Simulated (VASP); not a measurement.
# RbLuS2 in VASP: a series of runs, part 2 of 2

VASP 6.6.1. Earlier steps stand in the parts before.

### Step 3. Single point, PBEsol

INCAR

```
ALGO = Normal
EDIFF = 1E-6
ENCUT = 520
GGA = PS
ISIF = 2
ISMEAR = -1
LASPH = True
LCHARG = False
LREAL = False
LWAVE = False
NBANDS = 31
NELM = 80
PREC = Accurate
SIGMA = 0.08
```

KPOINTS

```
k-points
0
Gamma
  10 10 10
```

POSCAR

```
RbLuS2
1.0
    1.9673889618      1.1358725467      7.5393528476
   -1.9673889618      1.1358725467      7.5393528476
    0.0000000000     -2.2717450934      7.5393528476
Rb Lu S
1 1 2
Direct
    0.0000000000      0.0000000000      0.0000000000
    0.5000000000      0.5000000000      0.5000000000
    0.2302354638      0.2302354638      0.2302354638
    0.7697645362      0.7697645362      0.7697645362
```

Potentials or basis: VASP PAW PBE potentials, release 64 (Rb_sv, Lu, S).

Run with:

```sh
$ cat potpaw_PBE.64/Rb_sv/POTCAR potpaw_PBE.64/Lu/POTCAR potpaw_PBE.64/S/POTCAR > POTCAR
$ mpirun -np 1 vasp_std > vasp.out
```

OUTCAR:

```text
EDIFF = 1E-6
   ENCUT = 520
   GGA = PS
   ISIF = 2
   ISMEAR = -1
   LASPH = True
   LREAL = False
   NELM = 80
   PREC = Accurate

 ion  position               nearest neighbor table
   1  0.000  0.000  0.000-   4 3.26   4 3.26   3 3.26   3 3.26   4 3.26   3 3.26   2 4.40   2 4.40
                             2 4.40   2 4.40   2 4.40   2 4.40
   2  0.500  0.500  0.500-   3 2.69   3 2.69   4 2.69   4 2.69   3 2.69   4 2.69   1 4.40   1 4.40
                             1 4.40   1 4.40   1 4.40   1 4.40
   3  0.230  0.230  0.230-   2 2.69   2 2.69   2 2.69   1 3.26   1 3.26   1 3.26
   4  0.770  0.770  0.770-   2 2.69   2 2.69   2 2.69   1 3.26   1 3.26   1 3.26

  LATTYP: Found a trigonal (rhomboedric) cell.
 ALAT       =     7.8741772351
 COS(alpha) =     0.8751466830

  Lattice vectors:

 A1 = (   1.9673889618,   1.1358725467,   7.5393528476)
 A2 = (  -1.9673889618,   1.1358725467,   7.5393528476)
 A3 = (   0.0000000000,  -2.2717450934,   7.5393528476)

Analysis of symmetry for initial positions (statically):
=====================================================================
 Subroutine PRICEL returns:
 Original cell was already a primitive cell.

 Routine SETGRP: Setting up the symmetry group for a
 trigonal (rhombohedral) supercell.

 Subroutine GETGRP returns: Found 12 space group operations
 (whereof 12 operations were pure point group operations)
 out of a pool of 12 trial point group operations.

The static configuration has the point symmetry D_3d.

Analysis of symmetry for dynamics (positions and initial velocities):
=====================================================================
 Subroutine PRICEL returns:
 Original cell was already a primitive cell.

 Routine SETGRP: Setting up the symmetry group for a
 trigonal (rhombohedral) supercell.

 Subroutine GETGRP returns: Found 12 space group operations
[... 123 lines left out ...]
   EFERMI_NEDOS =   21; number of points for ismear=-14 and -15
   IALGO  =     38    algorithm
   IMIX   =      4    mixing-type and parameters
     AMIX     =   0.40;   BMIX     =  1.00
     AMIX_MAG =   1.60;   BMIX_MAG =  1.00
  volume/ion in A,a.u.               =      25.27       170.55
  Fermi-wavevector in a.u.,A,eV,Ry     =   1.259193  2.379530 21.572958  1.585568
  Thomas-Fermi vector in A             =   2.392765
   LORBIT       =      0    0 simple, 1 ext, 2 COOP (PROOUT), +10 PAW based schemes
   GGA     = PS    functional components
   LHFCALC =     F    Hartree Fock is set to
   AEXX    =    0.0000 exact exchange contribution
   IVDW    =     0    specifies the selected vdW correction
   LEPSILON=     F    determine dielectric tensor
   LRPA    =     F    only Hartree local field effects (RPA)
 non-spin polarized calculation
  energy-cutoff  :      520.00
  volume of cell :      101.09
 maximum number of plane-waves:      2765
   NGX = 29   NGY = 29   NGZ = 29

 number of electron      46.0000000 magnetization

 Free energy of the ion-electron system (eV)
  ---------------------------------------------------
  ext. energy  EPLUGINS =         0.00000000
  ---------------------------------------------------
  free energy    TOTEN  =       -22.12310927 eV

  energy without entropy =      -22.12310909  energy(sigma->0) =      -22.12310918

 E-fermi :   3.0033     XC(G=0):  -9.5881

 val. band max:        1.9489700387   @ k =   0.0000   0.0000   0.0000
 cond. band min:       4.0214957859   @ k =   0.5000   0.5000   0.0000
 fundamental gap:      2.0725257472
 Fermi energy:         3.0032705072

 k-point     1 :       0.0000    0.0000    0.0000
  band No.  band energies     occupation
      1     -52.9745      2.00000
      2     -24.0264      2.00000
      3     -23.7210      2.00000
      4     -23.6039      2.00000
      5     -23.6039      2.00000
      6      -9.9007      2.00000
[... 805 lines left out ...]
     30       8.7309      0.00000
     31       8.9859      0.00000

 [... further k-points ...]

------------------------ aborting loop because EDIFF is reached ----------------------------------------

  FORCE on cell =-STRESS in cart. coord.  units (eV):
  Direction    XX          YY          ZZ          XY          YZ          ZX
  --------------------------------------------------------------------------------------
  -------------------------------------------------------------------------------------
  Total        0.0851624      0.0851624      0.1332573      0.0000000      0.0000000     -0.0000000
  in kB        1.3497495      1.3497495      2.1120126      0.0000000      0.0000000     -0.0000000
  external PRESSURE =       1.6038372 kB  Pullay stress =       0.0000000 kB

 VOLUME and BASIS-vectors are now :
 -----------------------------------------------------------------------------
  energy-cutoff  :      520.00
  volume of cell :      101.09
      direct lattice vectors                 reciprocal lattice vectors
     1.967388962  1.135872547  7.539352848     0.254143949  0.146730077  0.044212460
    -1.967388962  1.135872547  7.539352848    -0.254143949  0.146730077  0.044212460
     0.000000000 -2.271745093  7.539352848     0.000000000 -0.293460155  0.044212460

 POSITION                                       TOTAL-FORCE (eV/Angst)
 -----------------------------------------------------------------------------------
      0.00000      0.00000      0.00000         0.000000      0.000000     -0.000000
      0.00000      0.00000     11.30903         0.000000     -0.000000     -0.000000
      0.00000      0.00000      5.20748         0.000000      0.000000      0.023849
      0.00000      0.00000     17.41058         0.000000      0.000000     -0.023849
 -----------------------------------------------------------------------------------
    total drift:                               -0.000000     -0.000000     -0.000000

  FREE ENERGIE OF THE ION-ELECTRON SYSTEM (eV)
  ---------------------------------------------------
  free  energy   TOTEN  =       -22.1231092727 eV

  energy  without entropy=      -22.1231090893  energy(sigma->0) =      -22.12310918
```

OSZICAR:

```text
N       E                     dE             d eps       ncg     rms          rms(c)
DAV:   1     0.326418491395E+03    0.32642E+03   -0.19337E+04 10501   0.394E+03
DAV:   2     0.187405564109E+02   -0.30768E+03   -0.28921E+03  9142   0.633E+02
DAV:   3    -0.201114778511E+02   -0.38852E+02   -0.38182E+02  9462   0.120E+02
DAV:   4    -0.231049546011E+02   -0.29935E+01   -0.29757E+01 12222   0.315E+01
DAV:   5    -0.232034727461E+02   -0.98518E-01   -0.98417E-01 10312   0.419E+00    0.863E+00
DAV:   6    -0.221541547438E+02    0.10493E+01   -0.17176E+00 12333   0.594E+01    0.572E+00
DAV:   7    -0.221373210788E+02    0.16834E-01   -0.21600E+00  9748   0.652E+00    0.290E+00
DAV:   8    -0.221219710882E+02    0.15350E-01   -0.23154E-01 10024   0.554E+00    0.112E+00
DAV:   9    -0.221226584414E+02   -0.68735E-03   -0.22950E-02 10604   0.176E+00    0.380E-01
DAV:  10    -0.221225770419E+02    0.81400E-04   -0.42263E-03 12812   0.701E-01    0.232E-01
DAV:  11    -0.221230647699E+02   -0.48773E-03   -0.10361E-03  9446   0.240E-01    0.712E-02
DAV:  12    -0.221231018817E+02   -0.37112E-04   -0.17320E-04 10030   0.133E-01    0.221E-02
DAV:  13    -0.221231090071E+02   -0.71254E-05   -0.83869E-05 10347   0.768E-02    0.106E-02
DAV:  14    -0.221231094728E+02   -0.46573E-06   -0.17928E-05 10388   0.340E-02    0.838E-03
DAV:  15    -0.221231092727E+02    0.20009E-06   -0.21348E-06  7752   0.120E-02
   1 F= -.22123109E+02 E0= -.22123109E+02  d E =-.183473E-06
```

It took 11 min on 1 thread of Intel Xeon Platinum 8488C (Sapphire Rapids), shared host; peak memory 0.72 GiB.

Results:

```yaml
Free_energy: -22.1231 eV
Pressure: 0.2 GPa
Largest_force: 0.024 eV/Å
Band_gap_on_the_k_mesh: 2.07 eV (least direct gap 2.92 eV)
```

Forces in eV/Å, atoms in the order of the input:
```
Rb   0.000  0.000  0.000
Lu   0.000  0.000  0.000
S    0.000  0.000  0.024
S    0.000  0.000 -0.024
```

Levels at points of the mesh, in eV from the valence-band top:
```tsv
k point	band 21	band 22	band 23	band 24	band 25	band 26
(0.00, 0.00, 0.00)	-0.29	0.00	0.00	3.09	3.63	3.63
(0.50, 0.00, 0.00)	-1.46	-1.33	-0.98	2.60	4.10	5.26
(0.50, 0.50, 0.00)	-1.65	-0.85	-0.84	2.07	4.62	5.60
(0.50, 0.50, 0.50)	-1.16	-0.11	-0.11	3.70	3.71	3.71
```

Caveat: the PAW data sets were made with another functional, which shifts forces and pressure a little; spin-orbit coupling is left out, which moves the levels of the heavy elements. A k mesh can miss the band edges.
